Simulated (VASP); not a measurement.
# Li9Nb8O24 (a cell with a defect) in VASP: notebook

The runs below take Li9Nb8O24 (a cell with a defect) through single point, with PBE.

Everything below comes from runs of VASP 6.6.1. Logs are shortened: lines on timing, memory, paths and dates and some standing lists are left out, and cuts for length are marked.

## 1. The cell of the first run

The cell holds a defect, 41 atoms: a = 5.550 Å, b = 11.101 Å, c = 11.101 Å, α = 55.75°, β = 55.75°, γ = 55.75°.

## 2. Single point, PBE

INCAR reads:

```
  ALGO = Normal
  EDIFF = 1E-6
  ENCUT = 520
  GGA = PE
  ISIF = 2
  ISMEAR = -1
  LASPH = True
  LCHARG = False
  LREAL = Auto
  LWAVE = False
  NBANDS = 164
  NELECT = 274.0
  NELM = 60
  PREC = Accurate
  SIGMA = 0.01
```

KPOINTS reads:

```
Automatic mesh
0
Gamma
  1 1 1
  0.25 0.25 0.25
```

POSCAR reads:

```
Li9Nb8O24
1.0
    2.5949501400      1.4981951600      4.6722232500
   -5.1899002700      2.9963903200      9.3444465000
    0.0000000000     -5.9927806400      9.3444465000
Li Nb O
9 8 24
Direct
    0.6804343326      0.3463198844      0.3416698973
    0.2173644421      0.1117095678      0.1119998263
    0.7191640891      0.3617255276      0.8602617516
    0.2255403665      0.1130165587      0.6082806082
    0.7191700799      0.8605279724      0.3608370594
    0.2220953868      0.6104108313      0.1123559969
    0.7229574204      0.8590902234      0.8591323939
    0.2346661699      0.6142226047      0.6169549835
    0.8419346416      0.4158147975      0.4186086233
    1.0165247683      0.5082594134      0.5067727513
    0.4948295853      0.2467022521      0.2483769847
    0.9971694576      0.5015246413      0.9998458270
    0.5070860239      0.2476581045      0.7537807871
    0.9959957241      1.0005597714      0.5010302760
    0.5073431731      0.7539479613      0.2471860333
    1.0050276517      0.9995998589      0.9996455291
    0.4928401635      0.7523916640      0.7537470620
    0.2664835748      0.3286571033      0.4394025816
    0.6422529294      0.4429486749      0.1350902735
    0.8779642621      0.1395474988      0.3222938766
    0.3888588081      0.0687993618      0.3885891077
    0.7765986093      0.1938191980      0.0690873526
    0.1190279545      0.3876482409      0.2058028935
    0.2857498057      0.3228394003      0.9428212620
    0.6638311589      0.4430052923      0.6335949258
    0.8947936082      0.1366927949      0.8206568405
    0.3932019285      0.0704668094      0.8890632194
    0.7764051486      0.2058182614      0.5640328401
    0.1460733243      0.3911198587      0.6985672458
    0.2732032554      0.8232364681      0.4445714226
    0.6473373075      0.9417547899      0.1408032658
    0.8925730041      0.6350713410      0.3272176452
    0.4220417894      0.5614563800      0.3894521944
    0.7819307246      0.6936528279      0.0718468798
    0.1475907909      0.8867212831      0.1946966763
    0.2815702194      0.8201018541      0.9443905618
    0.6387666212      0.9472606788      0.6417353786
    0.8905288821      0.6408631139      0.8214290834
    0.3900073773      0.5717506620      0.8891058518
    0.7848144608      0.6981619414      0.5704943990
    0.1418823869      0.8910629336      0.6937954833
```

Potentials or basis: VASP PAW PBE potentials, release 64 (Li_sv, Nb_sv, O).

On the command line:

```sh
cat potpaw_PBE.64/Li_sv/POTCAR potpaw_PBE.64/Nb_sv/POTCAR potpaw_PBE.64/O/POTCAR > POTCAR
mpirun -np 1 vasp_std > vasp.out
```

OUTCAR:

```text
EDIFF = 1E-6
   ENCUT = 520
   GGA = PE
   ISIF = 2
   ISMEAR = -1
   LASPH = True
   LREAL = Auto
   NELECT = 274.0
   NELM = 60
   PREC = Accurate

 ion  position               nearest neighbor table
   1  0.680  0.346  0.342-  18 1.99  20 1.99  19 1.99   9 2.12  33 2.18  23 2.18  28 2.24  11 2.67

   2  0.217  0.112  0.112-  20 2.07  24 2.10  31 2.11
   3  0.719  0.362  0.860-  22 2.06  39 2.06  29 2.09  24 2.25
   4  0.226  0.113  0.608-  37 2.06  26 2.07  18 2.09
   5  0.719  0.861  0.361-  21 2.05  40 2.07  35 2.09  31 2.27
   6  0.222  0.610  0.112-  19 2.05  36 2.07  32 2.09
   7  0.723  0.859  0.859-  41 2.07  27 2.08  34 2.09  38 2.25  37 2.26  36 2.28
   8  0.235  0.614  0.617-  38 2.03  30 2.05  25 2.08
   9  0.842  0.416  0.419-  33 2.04  28 2.06  23 2.06  18 2.08   1 2.12  25 2.14  32 2.17  10 2.50

  10  0.017  0.508  0.507-  25 1.92  32 1.93  18 1.96  40 2.05  29 2.07  33 2.11   9 2.50
  11  0.495  0.247  0.248-  21 1.87  22 1.88  23 1.90  20 2.15  19 2.18  18 2.19   1 2.67
  12  0.997  0.502  1.000-  38 1.87  19 1.89  24 1.90  34 2.14  39 2.17  23 2.19
  13  0.507  0.248  0.754-  27 1.88  29 1.90  28 1.91  26 2.12  24 2.13  25 2.19
  14  0.996  0.001  0.501-  37 1.87  30 1.88  20 1.90  21 2.15  41 2.15  28 2.21
  15  0.507  0.754  0.247-  35 1.88  34 1.88  33 1.94  31 2.09  30 2.16  32 2.18
  16  0.005  1.000  1.000-  26 1.89  36 1.89  31 1.90  22 2.13  27 2.15  35 2.15
  17  0.493  0.752  0.754-  39 1.88  41 1.88  40 1.92  36 2.10  37 2.17  38 2.17
  18  0.266  0.329  0.439-  10 1.96   1 1.99   9 2.08   4 2.09  11 2.19
  19  0.642  0.443  0.135-  12 1.89   1 1.99   6 2.05  11 2.18
  20  0.878  0.140  0.322-  14 1.90   1 1.99   2 2.07  11 2.15
  21  0.389  0.069  0.389-  11 1.87   5 2.05  14 2.15
  22  0.777  0.194  0.069-  11 1.88   3 2.06  16 2.13
  23  0.119  0.388  0.206-  11 1.90   9 2.06   1 2.18  12 2.19
  24  0.286  0.323  0.943-  12 1.90   2 2.10  13 2.13   3 2.25
  25  0.664  0.443  0.634-  10 1.92   8 2.08   9 2.14  13 2.19
  26  0.895  0.137  0.821-  16 1.89   4 2.07  13 2.12
  27  0.393  0.070  0.889-  13 1.88   7 2.08  16 2.15
  28  0.776  0.206  0.564-  13 1.91   9 2.06  14 2.21   1 2.24
  29  0.146  0.391  0.699-  13 1.90  10 2.07   3 2.09
  30  0.273  0.823  0.445-  14 1.88   8 2.05  15 2.16
  31  0.647  0.942  0.141-  16 1.90  15 2.09   2 2.11   5 2.27
  32  0.893  0.635  0.327-  10 1.93   6 2.09   9 2.17  15 2.18
  33  0.422  0.561  0.389-  15 1.94   9 2.04  10 2.11   1 2.18
  34  0.782  0.694  0.072-  15 1.88   7 2.09  12 2.14
  35  0.148  0.887  0.195-  15 1.88   5 2.09  16 2.15
  36  0.282  0.820  0.944-  16 1.89   6 2.07  17 2.10   7 2.28
  37  0.639  0.947  0.642-  14 1.87   4 2.06  17 2.17   7 2.26
  38  0.891  0.641  0.821-  12 1.87   8 2.03  17 2.17   7 2.25
  39  0.390  0.572  0.889-  17 1.88   3 2.06  12 2.17
  40  0.785  0.698  0.570-  17 1.92  10 2.05   5 2.07
  41  0.142  0.891  0.694-  17 1.88   7 2.07  14 2.15

  LATTYP: Found a base centered monoclinic cell.
 ALAT       =    15.1977748256
 B/A-ratio  =     0.6829815986
 C/A-ratio  =     0.3652177898
 COS(beta)  =    -0.0918250328

  Lattice vectors:

 A1 = (   7.7848504100,  -1.4981951600,  -4.6722232500)
 A2 = (   2.5949501400,   7.4909758000,  -4.6722232500)
 A3 = (   2.5949501400,   1.4981951600,   4.6722232500)

Analysis of symmetry for initial positions (statically):
=====================================================================
 Subroutine PRICEL returns:
 Original cell was already a primitive cell.

 Routine SETGRP: Setting up the symmetry group for a
 base centered monoclinic supercell.

 Subroutine GETGRP returns: Found  1 space group operations
 (whereof  1 operations were pure point group operations)
 out of a pool of  4 trial point group operations.

The static configuration has the point symmetry C_1 .

Analysis of symmetry for dynamics (positions and initial velocities):
=====================================================================
 Subroutine PRICEL returns:
 Original cell was already a primitive cell.

 Routine SETGRP: Setting up the symmetry group for a
 base centered monoclinic supercell.

 Subroutine GETGRP returns: Found  1 space group operations
 (whereof  1 operations were pure point group operations)
 out of a pool of  4 trial point group operations.

The dynamic configuration has the point symmetry C_1 .

 Subroutine INISYM returns: Found  1 space group operations
 (whereof  1 operations are pure point group operations),
 and found     1 'primitive' translations

----------------------------------------------------------------------------------------

                                     Primitive cell

  volume of cell :     435.9455

  direct lattice vectors                    reciprocal lattice vectors
     2.594950140  1.498195160  4.672223250     0.192681930  0.111244964  0.071343623
    -5.189900270  2.996390320  9.344446500    -0.096340965  0.055622482  0.035671811
     0.000000000 -5.992780640  9.344446500     0.000000000 -0.111244964  0.035671811

  length of vectors
     5.550497731 11.100995458 11.100995459     0.233648626  0.116824313  0.116824313

  position of ions in fractional coordinates (direct lattice)
     0.680434333  0.346319884  0.341669897
     0.217364442  0.111709568  0.111999826
     0.719164089  0.361725528  0.860261752
     0.225540366  0.113016559  0.608280608
     0.719170080  0.860527972  0.360837059
     0.222095387  0.610410831  0.112355997
[... 33 lines left out ...]
     0.784814461  0.698161941  0.570494399
     0.141882387  0.891062934  0.693795483

  ion indices of the primitive-cell ions
   primitive index   ion index
                 1           1
                 2           2
                 3           3
                 4           4
                 5           5
                 6           6
[... 33 lines left out ...]
                40          40
                41          41

----------------------------------------------------------------------------------------

 KPOINTS: Automatic mesh

Automatic generation of k-mesh.
 Grid dimensions read from file:
 generate k-points for:    1    1    1

 Generating k-lattice:

  Cartesian coordinates                     Fractional coordinates (reciprocal lattice)
     0.192681930  0.111244964  0.071343623     1.000000000 -0.000000000 -0.000000000
    -0.096340965  0.055622482  0.035671811    -0.000000000  1.000000000  0.000000000
     0.000000000 -0.111244964  0.035671811     0.000000000  0.000000000  1.000000000

  Length of vectors
     0.233648626  0.116824313  0.116824313

  Shift w.r.t. Gamma in fractional coordinates (k-lattice)
     0.250000000  0.250000000  0.250000000

 Subroutine IBZKPT returns following result:
 ===========================================

 Found      1 irreducible k-points:

 Following reciprocal coordinates:
            Coordinates               Weight
  0.250000  0.250000  0.250000      2.000000
   k-points           NKPTS =      1   k-points in BZ     NKDIM =      1   number of bands    NBANDS=    164
   number of dos      NEDOS =    301   number of ions     NIONS =     41
   total plane-waves  NPLWV = 296352
   dimension x,y,z NGX =    42 NGY =   84 NGZ =   84
   dimension x,y,z NGXF=    84 NGYF=  168 NGZF=  168
   ions per type =               9   8  24
   NGX,Y,Z   is equivalent  to a cutoff of  12.58, 12.58, 12.58 a.u.
   NGXF,Y,Z  is equivalent  to a cutoff of  25.16, 25.16, 25.16 a.u.
 SYSTEM =  unknown system
   PREC   = accura    normal or accurate (medium, high low for compatibility)
   ISTART =      0    job   : 0-new  1-cont  2-samecut
   ICHARG =      2    charge: 1-file 2-atom 10-const
   ISPIN  =      1    spin polarized calculation?
   LNONCOLLINEAR =      F non collinear calculations
   LSORBIT =      F    spin-orbit coupling
   LASPH  =      T    aspherical Exc in radial PAW
   ENCUT  =  520.0 eV  38.22 Ry    6.18 a.u.  10.32 20.64 20.64*2*pi/ulx,y,z
   NELM   =     60;   NELMIN=  2; NELMDL= -5     # of ELM steps
   EDIFF  = 0.1E-05   stopping-criterion for ELM
   LREAL  =      T    real-space projection
   EDIFFG = 0.1E-04   stopping-criterion for IOM
   NSW    =      0    number of steps for IOM
   IBRION =     -1    ionic relax: 0-MD 1-quasi-New 2-CG
   NFREE  =      0    steps in history (QN), initial steepest desc. (CG)
   ISIF   =      2    stress and relaxation
   ISYM   =      2    0-nonsym 1-usesym 2-fastsym
   POTIM  = 0.5000    time-step for ionic-motion
   TEBEG  =    0.0;   TEEND  =   0.0 temperature during run
   PSTRESS=    0.0 pullay stress
   NELECT =     274.0000    total number of electrons
   NUPDOWN=      -1.0000    fix difference up-down
   EMIN   =  10.00;   EMAX   =-10.00  energy-range for DOS
   EFERMI =   0.00;   METHOD = LEGACY
   ISMEAR =    -1;   SIGMA  =   0.01  broadening in eV -4-tet -1-fermi 0-gaus
   EFERMI_NEDOS =   21; number of points for ismear=-14 and -15
   IALGO  =     38    algorithm
   IMIX   =      4    mixing-type and parameters
     AMIX     =   0.40;   BMIX     =  1.00
     AMIX_MAG =   1.60;   BMIX_MAG =  1.00
  volume/ion in A,a.u.               =      10.63        71.75
  Fermi-wavevector in a.u.,A,eV,Ry     =   1.402322  2.650003 26.755935  1.966506
  Thomas-Fermi vector in A             =   2.525095
   LORBIT       =      0    0 simple, 1 ext, 2 COOP (PROOUT), +10 PAW based schemes
   GGA     = PE    functional components
   LHFCALC =     F    Hartree Fock is set to
   AEXX    =    0.0000 exact exchange contribution
   IVDW    =     0    specifies the selected vdW correction
   LEPSILON=     F    determine dielectric tensor
   LRPA    =     F    only Hartree local field effects (RPA)
 non-spin polarized calculation
  energy-cutoff  :      520.00
  volume of cell :      435.95
 maximum number of plane-waves:     11741
 NGX is ok and might be reduce to    42
   NGX = 21   NGY = 41   NGZ = 41

 number of electron     273.9999998 magnetization

 Free energy of the ion-electron system (eV)
  ---------------------------------------------------
  ext. energy  EPLUGINS =         0.00000000
  ---------------------------------------------------
  free energy    TOTEN  =      -329.37343024 eV

  energy without entropy =     -329.37343024  energy(sigma->0) =     -329.37343024

 E-fermi :   3.7004     XC(G=0): -10.7116

 val. band max:        3.4146793670   @ k =   0.2500   0.2500   0.2500
 cond. band min:       6.9768358445   @ k =   0.2500   0.2500   0.2500
 fundamental gap:      3.5621564775
 Fermi energy:         3.7004010398

 k-point     1 :       0.2500    0.2500    0.2500
  band No.  band energies     occupation
      1     -50.8598      2.00000
      2     -50.8436      2.00000
      3     -50.8265      2.00000
      4     -50.8225      2.00000
      5     -50.7996      2.00000
      6     -50.7725      2.00000
[... 141 lines left out ...]
    148       7.9150      0.00000
    149       7.9424      0.00000
 [bands above 149 left out]

------------------------ aborting loop because EDIFF is reached ----------------------------------------

  FORCE on cell =-STRESS in cart. coord.  units (eV):
  Direction    XX          YY          ZZ          XY          YZ          ZX
  --------------------------------------------------------------------------------------
  -------------------------------------------------------------------------------------
  Total      -11.5951661    -11.2167279     -5.8212808     -0.1367548      0.0716310      0.1499210
  in kB      -42.6142964    -41.2234688    -21.3942417     -0.5025980      0.2632565      0.5509864
  external PRESSURE =     -35.0773356 kB  Pullay stress =       0.0000000 kB

 VOLUME and BASIS-vectors are now :
 -----------------------------------------------------------------------------
  energy-cutoff  :      520.00
  volume of cell :      435.95
      direct lattice vectors                 reciprocal lattice vectors
     2.594950140  1.498195160  4.672223250     0.192681930  0.111244964  0.071343623
    -5.189900270  2.996390320  9.344446500    -0.096340965  0.055622482  0.035671811
     0.000000000 -5.992780640  9.344446500     0.000000000 -0.111244964  0.035671811

 POSITION                                       TOTAL-FORCE (eV/Angst)
 -----------------------------------------------------------------------------------
     -0.03167      0.00958      9.60802        -0.000057      0.007652      0.022921
     -0.01571     -0.01081      3.10602        -0.002060      0.005681     -0.006564
     -0.01112     -2.99404     14.77889         0.001925      0.000707     -0.002955
     -0.00128     -2.96875      7.79390        -0.004291      0.002339     -0.003887
     -2.59984      1.49352     14.77310         0.003495      0.004441     -0.003116
     -2.59164      1.48845      7.79154         0.003979      0.001239     -0.004616
[... 33 lines left out ...]
     -1.58684     -0.15108     15.52172         0.007618     -0.013059     -0.015278
     -4.25635     -1.27522     15.47253        -0.001441      0.007710     -0.007889
 -----------------------------------------------------------------------------------
    total drift:                                0.002852     -0.002823     -0.005331

  FREE ENERGIE OF THE ION-ELECTRON SYSTEM (eV)
  ---------------------------------------------------
  free  energy   TOTEN  =      -329.3734302397 eV

  energy  without entropy=     -329.3734302397  energy(sigma->0) =     -329.37343024
```

Wall time 2.8 min (1 thread of Intel Xeon 6975P-C (Granite Rapids), shared host); peak memory 0.63 GiB.

What came out:

* Free energy: -329.3734 eV
* Largest force: 0.054 eV/Å

Forces on the atoms (eV/Å):
```
Li   0.000  0.008  0.023
Li  -0.002  0.006 -0.007
Li   0.002  0.001 -0.003
Li  -0.004  0.002 -0.004
Li   0.003  0.004 -0.003
Li   0.004  0.001 -0.005
Li   0.002 -0.002 -0.005
Li  -0.004  0.003 -0.005
Li  -0.005 -0.004  0.000
Nb  -0.008  0.005  0.017
Nb  -0.006  0.021  0.049
Nb   0.007 -0.006  0.035
Nb   0.000 -0.004  0.040
Nb   0.002  0.015  0.039
Nb   0.013 -0.014  0.021
Nb  -0.004 -0.009  0.049
Nb   0.017  0.003  0.045
O   -0.001  0.007 -0.007
O    0.008 -0.002 -0.015
O    0.003 -0.017 -0.020
O   -0.007 -0.022 -0.024
O    0.008 -0.009 -0.023
O    0.003  0.009 -0.009
O    0.002  0.014 -0.010
O    0.015 -0.007 -0.003
O   -0.008 -0.010 -0.012
O   -0.007 -0.005 -0.017
O    0.002 -0.010 -0.015
O    0.001  0.012 -0.016
O   -0.001  0.009 -0.008
O    0.016  0.006 -0.003
O   -0.008 -0.009  0.000
O   -0.014 -0.002 -0.009
O    0.003 -0.007 -0.009
O   -0.008  0.016 -0.011
O   -0.002  0.013 -0.010
O    0.010 -0.012 -0.015
O   -0.020 -0.004 -0.021
O   -0.017  0.005 -0.007
O    0.008 -0.013 -0.015
O   -0.001  0.008 -0.008
```

Caveat: the k points lie up to 1.14 Å⁻¹ apart; the cell carries a net charge on a neutralising background, which shifts energy and pressure; the cell is charged against a uniform background, so pressure and absolute levels hang on convention; the cutoff is under 1.25 times the usual one of these potentials, so pressure, stress and relaxed cells hold a basis-set (Pulay) error.

(Continued in part 2 of 3.)
